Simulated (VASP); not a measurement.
# What goes wrong when SnAs is relaxed with a bad input

Aim: see how common mistakes in a VASP relaxation show up, on SnAs. The starting structure is a computed structure from the Materials Project.

Method: Kohn-Sham DFT with plane waves and PAW; PBEsol, in VASP 6.6.1.

### 1. Set-up

The structure is cubic, space group Fm-3m (No. 225). The conventional cell has a = 5.754 Å, b = 5.754 Å, c = 5.754 Å, α = 90.00°, β = 90.00°, γ = 90.00°. Nearest to Sn lie 6 As at 2.88 Å. Nearest to As lie 6 Sn at 2.88 Å. Farther neighbours are not listed.

### 2. Reference relaxation

Contents of INCAR:

```
SYSTEM = SnAs
PREC = Accurate
ENCUT = 450
EDIFF = 1E-06
NELM = 100
ISMEAR = 1
SIGMA = 0.1
LREAL = .FALSE.
ALGO = Normal
GGA = PS
NBANDS = 15
LORBIT = 11
LWAVE = .FALSE.
LCHARG = .FALSE.
KPAR = 2
IBRION = 2
NSW = 50
ISIF = 3
EDIFFG = -0.01
```

Contents of POSCAR:

```
SnAs
1.0
    0.0000000000      2.8768709376      2.8768709376
    2.8768709376      0.0000000000      2.8768709376
    2.8768709376      2.8768709376      0.0000000000
Sn As
1 1
Direct
    0.5000000000      0.5000000000      0.5000000000
    0.0000000000      0.0000000000      0.0000000000
```

Contents of KPOINTS:

```
Automatic mesh
0
Gamma
8 8 8
0 0 0
```

The projector-augmented-wave data sets are Sn_d and As (PBE family, release 64).

Started as:

```console
$ mpirun -np 2 vasp_std
```

What it wrote:

```text
[banner, memory and clock lines left out]
running    2 mpi-ranks, on    1 nodes
 distrk:  each k-point on    1 cores,    2 groups
 distr:  one band on    1 cores,    1 groups

 POSCAR found type information on POSCAR SnAs
 POSCAR found :  2 types and       2 ions
|                                                                             |
|               ----> ADVICE to this user running VASP <----                  |
|                                                                             |
|     You enforced a specific xc type in the INCAR file but a different       |
|     [... a line on the potential file left out ...]
|     I HOPE YOU KNOW WHAT YOU ARE DOING!                                     |
|                                                                             |

 LDA part: xc-table for (Slater+PW92), standard interpolation
 POSCAR, INCAR and KPOINTS ok, starting setup
 FFT: planning ... GRIDC
 FFT: planning ... GRID_SOFT
 FFT: planning ... GRID
 WAVECAR not read
 entering main loop
       N       E                     dE             d eps       ncg     rms          rms(c)
DAV:   1     0.101222290332E+03    0.10122E+03   -0.90123E+03   877   0.146E+03
DAV:   2    -0.171723271980E+01   -0.10294E+03   -0.10024E+03   954   0.345E+02
DAV:   3    -0.944606137486E+01   -0.77288E+01   -0.76458E+01  1080   0.819E+01
DAV:   4    -0.961369942979E+01   -0.16764E+00   -0.16762E+00  1024   0.131E+01
DAV:   5    -0.961843472454E+01   -0.47353E-02   -0.47352E-02  1186   0.219E+00    0.266E+00
DAV:   6    -0.951165947567E+01    0.10678E+00   -0.20475E-01  1322   0.488E+00    0.156E+00
DAV:   7    -0.950292801089E+01    0.87315E-02   -0.48477E-02  1154   0.178E+00    0.519E-01
DAV:   8    -0.950203924867E+01    0.88876E-03   -0.44980E-03  1109   0.757E-01    0.673E-02
DAV:   9    -0.950202329771E+01    0.15951E-04   -0.46143E-04  1171   0.251E-01    0.568E-02
DAV:  10    -0.950202247192E+01    0.82578E-06   -0.37891E-05  1031   0.454E-02    0.316E-02
DAV:  11    -0.950201949738E+01    0.29745E-05   -0.15050E-05  1318   0.409E-02    0.304E-03
DAV:  12    -0.950201939653E+01    0.10085E-06   -0.12723E-06   797   0.995E-03
   1 F= -.95020194E+01 E0= -.95016350E+01  d E =-.950202E+01
 curvature:   0.00 expect dE= 0.000E+00 dE for cont linesearch  0.000E+00
 trial: gam= 0.00000 g(F)=  0.302E-58 g(S)=  0.975E-02 ort = 0.000E+00 (trialstep = 0.100E+01)
 search vector abs. value=  0.975E-02
 bond charge predicted
       N       E                     dE             d eps       ncg     rms          rms(c)
DAV:   1    -0.961626871665E+01   -0.11425E+00   -0.23056E+00  1073   0.249E+01    0.184E+00
DAV:   2    -0.952690642827E+01    0.89362E-01   -0.14529E-01  1087   0.710E+00    0.819E-01
DAV:   3    -0.950520104201E+01    0.21705E-01   -0.58417E-02  1095   0.412E+00    0.120E-01
DAV:   4    -0.950471249559E+01    0.48855E-03   -0.22657E-03   905   0.514E-01    0.607E-02
DAV:   5    -0.950447690785E+01    0.23559E-03   -0.17903E-04  1267   0.130E-01    0.123E-02
DAV:   6    -0.950447044722E+01    0.64606E-05   -0.15704E-05  1101   0.583E-02    0.609E-03
DAV:   7    -0.950447039376E+01    0.53454E-07   -0.13408E-06   641   0.117E-02
   2 F= -.95044704E+01 E0= -.95038914E+01  d E =-.245100E-02
 trial-energy change:   -0.002451  1 .order   -0.002578   -0.009755    0.004599
 step:   0.6678(harm=  0.6796)  dis= 0.00000  next Energy=    -9.505239 (dE=-0.322E-02)
 bond charge predicted
       N       E                     dE             d eps       ncg     rms          rms(c)
DAV:   1    -0.951752273480E+01   -0.13052E-01   -0.26325E-01  1066   0.881E+00    0.604E-01
DAV:   2    -0.950781460918E+01    0.97081E-02   -0.15492E-02  1080   0.226E+00    0.273E-01
DAV:   3    -0.950535771781E+01    0.24569E-02   -0.68883E-03  1111   0.139E+00    0.381E-02
DAV:   4    -0.950529769814E+01    0.60020E-04   -0.26574E-04   954   0.184E-01    0.193E-02
DAV:   5    -0.950526571906E+01    0.31979E-04   -0.18988E-05  1354   0.407E-02    0.511E-03
DAV:   6    -0.950526351181E+01    0.22072E-05   -0.36710E-06   933   0.320E-02    0.195E-03
DAV:   7    -0.950526331810E+01    0.19371E-06   -0.19814E-07   498   0.533E-03
   3 F= -.95052633E+01 E0= -.95047319E+01  d E =-.324392E-02
 curvature:  -0.34 expect dE=-0.363E-07 dE for cont linesearch -0.363E-07
 trial: gam= 0.00000 g(F)=  0.159E-58 g(S)=  0.107E-06 ort =-0.323E-04 (trialstep = 0.934E+00)
 search vector abs. value=  0.107E-06
 reached required accuracy - stopping structural energy minimisation
```

Elapsed: 19 s, on 2 MPI ranks of AMD EPYC 7R43, shared host; peak memory 0.27 GiB; 37 s of CPU time.

Lines that name or quote the potential files are left out of all logs, and their timing lines are given in words.

Parts of OUTCAR (step 2):

```text
ion  position               nearest neighbor table
   1  0.500  0.500  0.500-   2 2.88   2 2.88   2 2.88   2 2.88   2 2.88   2 2.88
   2  0.000  0.000  0.000-   1 2.88   1 2.88   1 2.88   1 2.88   1 2.88   1 2.88

  LATTYP: Found a face centered cubic cell.
 ALAT       =     5.7537418752

 Subroutine GETGRP returns: Found 48 space group operations
 (whereof 48 operations were pure point group operations)

The static configuration has the point symmetry O_h .

 Found     29 irreducible k-points:

   k-points           NKPTS =     29   k-points in BZ     NKDIM =     29   number of bands    NBANDS=     15

   dimension x,y,z NGX =    28 NGY =   28 NGZ =   28
   dimension x,y,z NGXF=    56 NGYF=   56 NGZF=   56

   ENCUT  =  450.0 eV  33.07 Ry    5.75 a.u.   7.04  7.04  7.04*2*pi/ulx,y,z

   NELECT =      19.0000    total number of electrons

 k-points in reciprocal lattice and weights: Automatic mesh
   0.00000000  0.00000000  0.00000000       0.002
   0.12500000  0.00000000  0.00000000       0.016
   0.25000000  0.00000000  0.00000000       0.016
   0.37500000  0.00000000  0.00000000       0.016
   0.50000000  0.00000000  0.00000000       0.008
   0.12500000  0.12500000  0.00000000       0.012
   0.25000000  0.12500000  0.00000000       0.047
   0.37500000  0.12500000  0.00000000       0.047
   0.50000000  0.12500000  0.00000000       0.047
[...]
-0.37500000  0.50000000  0.12500000       0.023
  -0.25000000  0.50000000  0.25000000       0.012

 average (electrostatic) potential at core
       1 -99.9365       2 -47.4388

 E-fermi :   6.8217

 k-point     1 :       0.0000    0.0000    0.0000
  band No.  band energies     occupation
    ...
      6      -6.2593      2.00000
      7       4.2789      2.00000
      8       5.8576      2.00000
      9       5.8576      2.00000
     10       5.8576      2.00000
     11      12.4128      0.00000
     12      12.4128      0.00000
     13      12.4128      0.00000
     14      12.9376      0.00000
     15      12.9376      0.00000

 k-point     2 :       0.1250    0.0000    0.0000
  band No.  band energies     occupation
    ...
      6      -6.0717      2.00000
      7       2.9576      2.00000
      8       5.8791      2.00000
      9       5.8791      2.00000
     10       6.8044      1.28791
     11      11.3910      0.00000
     12      11.3910      0.00000
     13      11.4444      0.00000
     14      12.9419      0.00000
     15      13.3784      0.00000

 k-point     3 :       0.2500    0.0000    0.0000
  band No.  band energies     occupation
    ...
      5     -14.5028      2.00000
      6      -5.5259      2.00000
      7       1.0362      2.00000
      8       5.9779      2.00000
      9       5.9779      2.00000
     10       7.5704     -0.00000
     11       9.9194      0.00000
     12       9.9194      0.00000
     13      10.3365      0.00000
     14      13.4623      0.00000
    ...

  Total        0.0012156      0.0012156      0.0012156     -0.0000000      0.0000000     -0.0000000
  in kB        0.0416339      0.0416339      0.0416339     -0.0000000      0.0000000     -0.0000000
  external PRESSURE =       0.0416339 kB  Pullay stress =       0.0000000 kB

  energy-cutoff  :      450.00
  volume of cell :       46.78
      direct lattice vectors                 reciprocal lattice vectors
     0.000000000  2.859855775  2.859855775    -0.174833991  0.174833991  0.174833991
     2.859855775  0.000000000  2.859855775     0.174833991 -0.174833991  0.174833991
     2.859855775  2.859855775 -0.000000000     0.174833991  0.174833991 -0.174833991

 POSITION                                       TOTAL-FORCE (eV/Angst)
 -----------------------------------------------------------------------------------
      2.85986      2.85986      2.85986        -0.000000     -0.000000     -0.000000
      0.00000      0.00000     -0.00000         0.000000      0.000000      0.000000
 -----------------------------------------------------------------------------------
    total drift:                                0.000000      0.000000      0.000000

  FREE ENERGIE OF THE ION-ELECTRON SYSTEM (eV)
  ---------------------------------------------------
  free  energy   TOTEN  =        -9.5052633181 eV

  energy  without entropy=       -9.5036690168  energy(sigma->0) =       -9.50473188

 reached required accuracy - stopping structural energy minimisation

 total charge
# of ion       s       p       d       tot
------------------------------------------
    1        1.224   0.945  10.016  12.186
    2        1.265   1.446   0.033   2.744
--------------------------------------------------
tot          2.489   2.391  10.050  14.930

[... 3 further parts left out ...]
```

CONTCAR:

```
SnAs
   1.00000000000000
     0.0000000000000000    2.8598557752100984    2.8598557752100984
     2.8598557752100984    0.0000000000000000    2.8598557752100984
     2.8598557752100984    2.8598557752100984   -0.0000000000000000
  Sn              As
     1     1
Direct
     0.5000000000000000    0.5000000000000000    0.5000000000000000
     0.0000000000000000    0.0000000000000000    0.0000000000000000
```

This run has no spin polarisation. Its electron count is odd, so without a moment it is a metal by construction. The run shows no gap at this level; if that holds and bands cross the Fermi level widely, this k-mesh is coarse for it. The PAW data sets were made with PBE, which is usual practice but a small mismatch for other functionals. The run keeps the 48 symmetry operations of its start, so it cannot find a distortion of lower symmetry.

The reference relaxation ends at 23.390 Å³ an atom.

### 3. Relaxation with a k mesh far too coarse

A slip made on purpose: a k mesh far too coarse. Against step 2 the input has a 2×2×2 mesh (also changed: NELM, NCORE and KPAR).

INCAR: that of step 2 with these lines changed.

```diff
@@ -4,3 +4,3 @@
 EDIFF = 1E-06
-NELM = 100
+NELM = 60
 ISMEAR = 1
@@ -14,3 +14,3 @@
 LCHARG = .FALSE.
-KPAR = 2
+NCORE = 2
 IBRION = 2
```

POSCAR is that of step 2.

Contents of KPOINTS:

```
Automatic mesh
0
Gamma
2 2 2
0 0 0
```

Started as:

```console
$ mpirun -np 2 vasp_std
```

What it wrote:

```text
[banner, memory and clock lines left out]
running    2 mpi-ranks, on    1 nodes
[...]
[... a notice as in an earlier step ...]

 LDA part: xc-table for (Slater+PW92), standard interpolation
 POSCAR, INCAR and KPOINTS ok, starting setup
[...]
entering main loop
       N       E                     dE             d eps       ncg     rms          rms(c)
DAV:   1     0.993561328832E+02    0.99356E+02   -0.92645E+03    90   0.153E+03
DAV:   2     0.168618720775E+00   -0.99188E+02   -0.96694E+02    90   0.347E+02
DAV:   3    -0.807377455111E+01   -0.82424E+01   -0.77262E+01   118   0.839E+01
DAV:   4    -0.823935409561E+01   -0.16558E+00   -0.16542E+00   111   0.123E+01
[...]
DAV:  10    -0.759353664359E+01   -0.93597E-05   -0.18553E-04   118   0.983E-02    0.441E-02
DAV:  11    -0.759355767273E+01   -0.21029E-04   -0.93264E-05   119   0.103E-01    0.126E-02
DAV:  12    -0.759355697393E+01    0.69880E-06   -0.52269E-06   118   0.167E-02
   1 F= -.75935570E+01 E0= -.75954896E+01  d E =-.759356E+01
[...]
DAV:   8    -0.764464199813E+01   -0.52352E-07   -0.46614E-06    97   0.323E-02
   2 F= -.76446420E+01 E0= -.76465746E+01  d E =-.510850E-01
 trial-energy change:   -0.051085  1 .order   -0.065140   -0.272175    0.141895
 step:   0.6088(harm=  0.6573)  dis= 0.00000  next Energy=    -7.673237 (dE=-0.797E-01)
[...]
N       E                     dE             d eps       ncg     rms          rms(c)
DAV:   1    -0.810616240455E+01   -0.46152E+00   -0.90147E+00   104   0.447E+01    0.359E+00
DAV:   2    -0.775950107912E+01    0.34666E+00   -0.57083E-01   111   0.129E+01    0.163E+00
DAV:   3    -0.767553213812E+01    0.83969E-01   -0.22232E-01   105   0.741E+00    0.219E-01
DAV:   4    -0.767336673026E+01    0.21654E-02   -0.54457E-03    90   0.746E-01    0.140E-01
DAV:   5    -0.767244690237E+01    0.91983E-03   -0.83754E-04   119   0.316E-01    0.203E-02
DAV:   6    -0.767244616661E+01    0.73576E-06   -0.16477E-05    97   0.343E-02    0.122E-02
DAV:   7    -0.767244393824E+01    0.22284E-05   -0.42573E-06   104   0.130E-02    0.129E-03
DAV:   8    -0.767244376932E+01    0.16891E-06   -0.79410E-08    52   0.311E-03
   3 F= -.76724438E+01 E0= -.76743764E+01  d E =-.788868E-01
[...]
reached required accuracy - stopping structural energy minimisation
```

It took 3.6 s on 2 MPI ranks; peak memory 0.19 GiB; 6.1 s of CPU time.

OUTCAR, selected parts (step 3):

```text
  Total       -0.0034813     -0.0034813     -0.0034813     -0.0000000      0.0000000     -0.0000000
  in kB       -0.1076654     -0.1076654     -0.1076654     -0.0000000      0.0000000     -0.0000000
  external PRESSURE =      -0.1076654 kB  Pullay stress =       0.0000000 kB

 POSITION                                       TOTAL-FORCE (eV/Angst)
 -----------------------------------------------------------------------------------
      2.95881      2.95881      2.95881        -0.000000      0.000000      0.000000
      0.00000      0.00000      0.00000         0.000000     -0.000000     -0.000000
 -----------------------------------------------------------------------------------
    total drift:                                0.000000      0.000000      0.000000

  FREE ENERGIE OF THE ION-ELECTRON SYSTEM (eV)
  ---------------------------------------------------
  free  energy   TOTEN  =        -7.6724437693 eV

  energy  without entropy=       -7.6782416747  energy(sigma->0) =       -7.67437640

[... 1 part as in an earlier step ...]

[... 3 further parts left out ...]
[key lines of the parts left out:]
E-fermi :   5.8888
```

With a k mesh far too coarse the cell ends at 25.903 Å³ an atom, +10.74 % from the reference.

### 4. Relaxation with too few ionic steps

A slip made on purpose: too few ionic steps. Against step 2 the input has NSW = 2 (also changed: NELM).

INCAR: that of step 3 with these lines changed.

```diff
@@ -14,5 +14,5 @@
 LCHARG = .FALSE.
-NCORE = 2
+KPAR = 2
 IBRION = 2
-NSW = 50
+NSW = 2
 ISIF = 3
```

POSCAR is that of step 3.

Contents of KPOINTS:

```
Automatic mesh
0
Gamma
8 8 8
0 0 0
```

Started as:

```console
$ mpirun -np 2 vasp_std
```

What it wrote:

```text
[banner, memory and clock lines left out]
running    2 mpi-ranks, on    1 nodes
[...]
[... a notice as in an earlier step ...]

 LDA part: xc-table for (Slater+PW92), standard interpolation
 POSCAR, INCAR and KPOINTS ok, starting setup
[...]
entering main loop
       N       E                     dE             d eps       ncg     rms          rms(c)
[... 12 cycles as in an earlier step ...]
   1 F= -.95020194E+01 E0= -.95016350E+01  d E =-.950202E+01
[...]
N       E                     dE             d eps       ncg     rms          rms(c)
[... 7 cycles as in an earlier step ...]
   2 F= -.95044704E+01 E0= -.95038914E+01  d E =-.245100E-02
 trial-energy change:   -0.002451  1 .order   -0.002578   -0.009755    0.004599
 step:   0.6678(harm=  0.6796)  dis= 0.00000  next Energy=    -9.505239 (dE=-0.322E-02)
```

It took 13 s on 2 MPI ranks; peak memory 0.27 GiB.

From OUTCAR (step 4):

```text
  Total        0.1730879      0.1730879      0.1730879     -0.0000000     -0.0000000      0.0000000
  in kB        5.9810353      5.9810353      5.9810353     -0.0000000     -0.0000000      0.0000000
  external PRESSURE =       5.9810353 kB  Pullay stress =       0.0000000 kB

 POSITION                                       TOTAL-FORCE (eV/Angst)
 -----------------------------------------------------------------------------------
      2.85139      2.85139      2.85139         0.000000      0.000000      0.000000
      2.85139      2.85139      5.70279        -0.000000     -0.000000     -0.000000
 -----------------------------------------------------------------------------------
    total drift:                                0.000000      0.000000      0.000000

  FREE ENERGIE OF THE ION-ELECTRON SYSTEM (eV)
  ---------------------------------------------------
  free  energy   TOTEN  =        -9.5044703938 eV

  energy  without entropy=       -9.5027334232  energy(sigma->0) =       -9.50389140

[... 1 part as in an earlier step ...]

[... 2 further parts left out ...]
[key lines of the parts left out:]
E-fermi :   6.9355
```

The relaxation used up its 2 ionic steps (NSW) before forces and stress met EDIFFG.

[end of part 1 of 2]

[Lines on the potential files, build, host, timing and source positions are cut from VASP's logs without a mark.]

[Logs are printed without paths, hosts, clocks, repeated set-up lines and the standing remarks that a program may print on its own settings, such as how far it seeks lower states.]

[Hosts, paths, dates, database ids (printed as entryN), source tags and the programs' standing remarks are cut or masked in the printed files.]
